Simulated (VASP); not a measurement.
# Sc3Hg (Pm-3m) in VASP: further runs

The runs below take Sc3Hg through single point, with PBEsol+D3(BJ).

Everything below comes from runs of VASP 6.6.1. Logs are shortened: lines on timing, memory, paths and dates and some standing lists are left out, and cuts for length are marked.

## 1. The cell of the first run

Symmetry: Pm-3m, No. 221, cubic system. The conventional cell has a = 4.311 Å, b = 4.311 Å, c = 4.311 Å, α = 90.00°, β = 90.00°, γ = 90.00°. Within 4.0 Å of Sc (site symmetry 4/mmm) lie 8 Sc at 3.05 Å and 4 Hg at 3.05 Å. Hg (site symmetry m-3m) has 12 Sc at 3.05 Å within 4.0 Å.

## 2. Single point, PBEsol+D3(BJ)

The input, INCAR:

```
SYSTEM = Sc3Hg
PREC = Accurate
ENCUT = 520
EDIFF = 1E-6
ISMEAR = 1
SIGMA = 0.1
LREAL = .FALSE.
LASPH = .TRUE.
NELM = 80
ALGO = Normal
ISIF = 2
LWAVE = .FALSE.
LCHARG = .TRUE.
GGA = PS
IVDW = 12
LELF = .TRUE.
LVHAR = .TRUE.
NBANDS = 30
```

The input, KPOINTS:

```
regular mesh
0
G
  5 5 5
  0 0 0
```

The input, POSCAR:

```
Sc3Hg
1.0
    4.3105731465      0.0000000000      0.0000000000
    0.0000000000      4.3105731465      0.0000000000
    0.0000000000      0.0000000000      4.3105731465
Sc Hg
3 1
Direct
    0.0000000000      0.5000000000      0.5000000000
    0.5000000000      0.0000000000      0.5000000000
    0.5000000000      0.5000000000      0.0000000000
    0.0000000000      0.0000000000      0.0000000000
```

Potentials or basis: VASP PAW PBE potentials, release 64 (Sc_sv, Hg).

Run with:

```
cat potpaw_PBE.64/Sc_sv/POTCAR potpaw_PBE.64/Hg/POTCAR > POTCAR
mpirun -np 1 vasp_std > vasp.out
```

OUTCAR:

```text
SYSTEM = Sc3Hg
   PREC = Accurate
   ENCUT = 520
   EDIFF = 1E-6
   ISMEAR = 1
   LREAL = .FALSE.
   LASPH = .TRUE.
   NELM = 80
   ISIF = 2
   GGA = PS
   IVDW = 12
 IVDW          = 12

 ion  position               nearest neighbor table
   1  0.000  0.500  0.500-   2 3.05   3 3.05   4 3.05   3 3.05   4 3.05   2 3.05   4 3.05   4 3.05
                             2 3.05   3 3.05   3 3.05   2 3.05
   2  0.500  0.000  0.500-   1 3.05   3 3.05   4 3.05   3 3.05   4 3.05   1 3.05   3 3.05   3 3.05
                             1 3.05   4 3.05   4 3.05   1 3.05
   3  0.500  0.500  0.000-   1 3.05   2 3.05   4 3.05   1 3.05   2 3.05   2 3.05   4 3.05   2 3.05
                             1 3.05   4 3.05   1 3.05   4 3.05
   4  0.000  0.000  0.000-   1 3.05   2 3.05   3 3.05   1 3.05   2 3.05   1 3.05   3 3.05   1 3.05
                             2 3.05   3 3.05   2 3.05   3 3.05

  LATTYP: Found a simple cubic cell.
 ALAT       =     4.3105731465

  Lattice vectors:

 A1 = (   4.3105731465,   0.0000000000,   0.0000000000)
 A2 = (   0.0000000000,   4.3105731465,   0.0000000000)
 A3 = (   0.0000000000,   0.0000000000,   4.3105731465)

Analysis of symmetry for initial positions (statically):
=====================================================================
 Subroutine PRICEL returns:
 Original cell was already a primitive cell.

 Routine SETGRP: Setting up the symmetry group for a
 simple cubic supercell.

 Subroutine GETGRP returns: Found 48 space group operations
 (whereof 48 operations were pure point group operations)
 out of a pool of 48 trial point group operations.

The static configuration has the point symmetry O_h .

Analysis of symmetry for dynamics (positions and initial velocities):
=====================================================================
 Subroutine PRICEL returns:
 Original cell was already a primitive cell.

 Routine SETGRP: Setting up the symmetry group for a
 simple cubic supercell.

 Subroutine GETGRP returns: Found 48 space group operations
 (whereof 48 operations were pure point group operations)
 out of a pool of 48 trial point group operations.

The dynamic configuration has the point symmetry O_h .

 Subroutine INISYM returns: Found 48 space group operations
 (whereof 48 operations are pure point group operations),
 and found     1 'primitive' translations

----------------------------------------------------------------------------------------

                                     Primitive cell

  volume of cell :      80.0949

  direct lattice vectors                    reciprocal lattice vectors
     4.310573147  0.000000000  0.000000000     0.231987712  0.000000000  0.000000000
     0.000000000  4.310573147  0.000000000     0.000000000  0.231987712  0.000000000
     0.000000000  0.000000000  4.310573147     0.000000000  0.000000000  0.231987712

  length of vectors
     4.310573147  4.310573147  4.310573147     0.231987712  0.231987712  0.231987712

  position of ions in fractional coordinates (direct lattice)
     0.000000000  0.500000000  0.500000000
     0.500000000  0.000000000  0.500000000
     0.500000000  0.500000000  0.000000000
     0.000000000  0.000000000  0.000000000

  ion indices of the primitive-cell ions
   primitive index   ion index
                 1           1
                 2           2
                 3           3
                 4           4

----------------------------------------------------------------------------------------

 KPOINTS: regular mesh

Automatic generation of k-mesh.
 Grid dimensions read from file:
 generate k-points for:    5    5    5

 Generating k-lattice:

  Cartesian coordinates                     Fractional coordinates (reciprocal lattice)
     0.046397542  0.000000000  0.000000000     0.200000000  0.000000000  0.000000000
     0.000000000  0.046397542  0.000000000     0.000000000  0.200000000  0.000000000
     0.000000000  0.000000000  0.046397542     0.000000000  0.000000000  0.200000000

  Length of vectors
     0.046397542  0.046397542  0.046397542

  Shift w.r.t. Gamma in fractional coordinates (k-lattice)
     0.000000000  0.000000000  0.000000000

 Subroutine IBZKPT returns following result:
 ===========================================

 Found     10 irreducible k-points:

 Following reciprocal coordinates:
            Coordinates               Weight
  0.000000  0.000000  0.000000      1.000000
  0.200000  0.000000  0.000000      6.000000
  0.400000  0.000000  0.000000      6.000000
  0.200000  0.200000  0.000000     12.000000
  0.400000  0.200000  0.000000     24.000000
  0.400000  0.400000  0.000000     12.000000
  0.200000  0.200000  0.200000      8.000000
  0.400000  0.200000  0.200000     24.000000
  0.400000  0.400000  0.200000     24.000000
  0.400000  0.400000  0.400000      8.000000
   k-points           NKPTS =     10   k-points in BZ     NKDIM =     10   number of bands    NBANDS=     30
   number of dos      NEDOS =    301   number of ions     NIONS =      4
   total plane-waves  NPLWV =  32768
   dimension x,y,z NGX =    32 NGY =   32 NGZ =   32
   dimension x,y,z NGXF=    64 NGYF=   64 NGZF=   64
   ions per type =               3   1
   NGX,Y,Z   is equivalent  to a cutoff of  12.34, 12.34, 12.34 a.u.
   NGXF,Y,Z  is equivalent  to a cutoff of  24.68, 24.68, 24.68 a.u.
 SYSTEM =  Sc3Hg
   PREC   = accura    normal or accurate (medium, high low for compatibility)
   ISTART =      0    job   : 0-new  1-cont  2-samecut
   ICHARG =      2    charge: 1-file 2-atom 10-const
   ISPIN  =      1    spin polarized calculation?
   LNONCOLLINEAR =      F non collinear calculations
   LSORBIT =      F    spin-orbit coupling
   LASPH  =      T    aspherical Exc in radial PAW
   ENCUT  =  520.0 eV  38.22 Ry    6.18 a.u.   8.01  8.01  8.01*2*pi/ulx,y,z
   NELM   =     80;   NELMIN=  2; NELMDL= -5     # of ELM steps
   EDIFF  = 0.1E-05   stopping-criterion for ELM
   LREAL  =      F    real-space projection
   EDIFFG = 0.1E-04   stopping-criterion for IOM
   NSW    =      0    number of steps for IOM
   IBRION =     -1    ionic relax: 0-MD 1-quasi-New 2-CG
   NFREE  =      0    steps in history (QN), initial steepest desc. (CG)
   ISIF   =      2    stress and relaxation
   ISYM   =      2    0-nonsym 1-usesym 2-fastsym
   POTIM  = 0.5000    time-step for ionic-motion
   TEBEG  =    0.0;   TEEND  =   0.0 temperature during run
   PSTRESS=    0.0 pullay stress
   NELECT =      45.0000    total number of electrons
   NUPDOWN=      -1.0000    fix difference up-down
   EMIN   =  10.00;   EMAX   =-10.00  energy-range for DOS
   EFERMI =   0.00;   METHOD = LEGACY
   ISMEAR =     1;   SIGMA  =   0.10  broadening in eV -4-tet -1-fermi 0-gaus
   EFERMI_NEDOS =   21; number of points for ismear=-14 and -15
   IALGO  =     38    algorithm
   IMIX   =      4    mixing-type and parameters
     AMIX     =   0.40;   BMIX     =  1.00
     AMIX_MAG =   1.60;   BMIX_MAG =  1.00
  volume/ion in A,a.u.               =      20.02       135.13
  Fermi-wavevector in a.u.,A,eV,Ry     =   1.350861  2.552757 24.828256  1.824825
  Thomas-Fermi vector in A             =   2.478330
   LORBIT       =      0    0 simple, 1 ext, 2 COOP (PROOUT), +10 PAW based schemes
   GGA     = PS    functional components
   LHFCALC =     F    Hartree Fock is set to
   AEXX    =    0.0000 exact exchange contribution
   IVDW    =    12    specifies the selected vdW correction
   LEPSILON=     F    determine dielectric tensor
   LRPA    =     F    only Hartree local field effects (RPA)
 non-spin polarized calculation
 Methfessel and Paxton  Order N= 1 SIGMA  =   0.10
  energy-cutoff  :      520.00
  volume of cell :       80.09
 maximum number of plane-waves:      2188
   NGX = 17   NGY = 17   NGZ = 17

 number of electron      45.0000010 magnetization

 Free energy of the ion-electron system (eV)
  ---------------------------------------------------
  ext. energy  EPLUGINS =         0.00000000
  ---------------------------------------------------
  free energy    TOTEN  =       -21.42033028 eV

  energy without entropy =      -21.40857485  energy(sigma->0) =      -21.41641180

 E-fermi :   4.8689     XC(G=0): -11.1508

 val. band max:        4.8442622800   @ k =   0.4000   0.4000   0.2000
 cond. band min:       4.8829981956   @ k =   0.4000   0.2000   0.0000
 fundamental gap:      0.0387359157
 Fermi energy:         4.8689379964

 k-point     1 :       0.0000    0.0000    0.0000
  band No.  band energies     occupation
      1     -44.3341      2.00000
      2     -44.1930      2.00000
      3     -44.1930      2.00000
      4     -23.2850      2.00000
      5     -23.2850      2.00000
      6     -23.2850      2.00000
[... 22 lines left out ...]
     29       7.7460      0.00000
     30       7.7461      0.00000

 k-point     2 :       0.2000    0.0000    0.0000
  band No.  band energies     occupation
      1     -44.3221      2.00000
      2     -44.2048      2.00000
      3     -44.1929      2.00000
      4     -23.2578      2.00000
      5     -23.2578      2.00000
      6     -23.2432      2.00000
[... 22 lines left out ...]
     29       8.0406      0.00000
     30       8.0513      0.00000

 k-point     3 :       0.4000    0.0000    0.0000
  band No.  band energies     occupation
      1     -44.2945      2.00000
      2     -44.2322      2.00000
      3     -44.1926      2.00000
      4     -23.2010      2.00000
      5     -23.2010      2.00000
      6     -23.1293      2.00000
[... 22 lines left out ...]
     29       7.3642      0.00000
     30       7.5442      0.00000

 k-point     4 :       0.2000    0.2000    0.0000
  band No.  band energies     occupation
      1     -44.3112      2.00000
      2     -44.2091      2.00000
      3     -44.1992      2.00000
      4     -23.2773      2.00000
      5     -23.2294      2.00000
      6     -23.1704      2.00000
[... 154 lines left out ...]
     29       7.3927      0.00000
     30       7.6493      0.00000

 k-point     9 :       0.4000    0.4000    0.2000
  band No.  band energies     occupation
      1     -44.2583      2.00000
      2     -44.2347      2.00000
      3     -44.2247      2.00000
      4     -23.3400      2.00000
      5     -23.2243      2.00000
      6     -23.1432      2.00000
[... 22 lines left out ...]
     29       7.5112      0.00000
     30       7.6148      0.00000

 k-point    10 :       0.4000    0.4000    0.4000
  band No.  band energies     occupation
      1     -44.2479      2.00000
      2     -44.2345      2.00000
      3     -44.2345      2.00000
      4     -23.4273      2.00000
      5     -23.2252      2.00000
      6     -23.2199      2.00000
[... 22 lines left out ...]
     29       7.6617      0.00000
     30       7.6620      0.00000

------------------------ aborting loop because EDIFF is reached ----------------------------------------

 Edisp (eV)   -1.96804

 E8    (eV) :    -1.3841

  FORCE on cell =-STRESS in cart. coord.  units (eV):
  Direction    XX          YY          ZZ          XY          YZ          ZX
  --------------------------------------------------------------------------------------
  -------------------------------------------------------------------------------------
  Total       0.78291     0.78291     0.78291    -0.00000    -0.00000     0.00000
  in kB      15.66091    15.66091    15.66091    -0.00000    -0.00000     0.00000
  external pressure =       15.66 kB  Pullay stress =        0.00 kB

 VOLUME and BASIS-vectors are now :
 -----------------------------------------------------------------------------
  energy-cutoff  :      520.00
  volume of cell :       80.09
      direct lattice vectors                 reciprocal lattice vectors
     4.310573147  0.000000000  0.000000000     0.231987712  0.000000000  0.000000000
     0.000000000  4.310573147  0.000000000     0.000000000  0.231987712  0.000000000
     0.000000000  0.000000000  4.310573147     0.000000000  0.000000000  0.231987712

 POSITION                                       TOTAL-FORCE (eV/Angst)
 -----------------------------------------------------------------------------------
      0.00000      2.15529      2.15529         0.000000      0.000000      0.000000
      2.15529      0.00000      2.15529         0.000000      0.000000      0.000000
      2.15529      2.15529      0.00000         0.000000      0.000000      0.000000
      0.00000      0.00000      0.00000         0.000000      0.000000      0.000000
 -----------------------------------------------------------------------------------
    total drift:                                0.000000     -0.000000     -0.000000

  FREE ENERGIE OF THE ION-ELECTRON SYSTEM (eV)
  ---------------------------------------------------
  free  energy   TOTEN  =       -23.3883703656 eV

  energy  without entropy=      -23.3766149329  energy(sigma->0) =      -23.38445189
```

It took 12 s on 1 thread of Intel Xeon 6975P-C, shared host; peak memory 0.19 GiB.

What came out:

| Property | Result |
| --- | --- |
| Free energy | -23.3884 eV |
| Pressure | 1.6 GPa |
| Dispersion energy per atom | -0.492 eV |

Caveat: the PAW data sets were made with another functional, which shifts forces and pressure a little; spin-orbit coupling is left out, which moves the levels of the heavy elements; pairwise dispersion overbinds metals, which lowers pressure and volume.

(Part 1 of 2 ends here.)
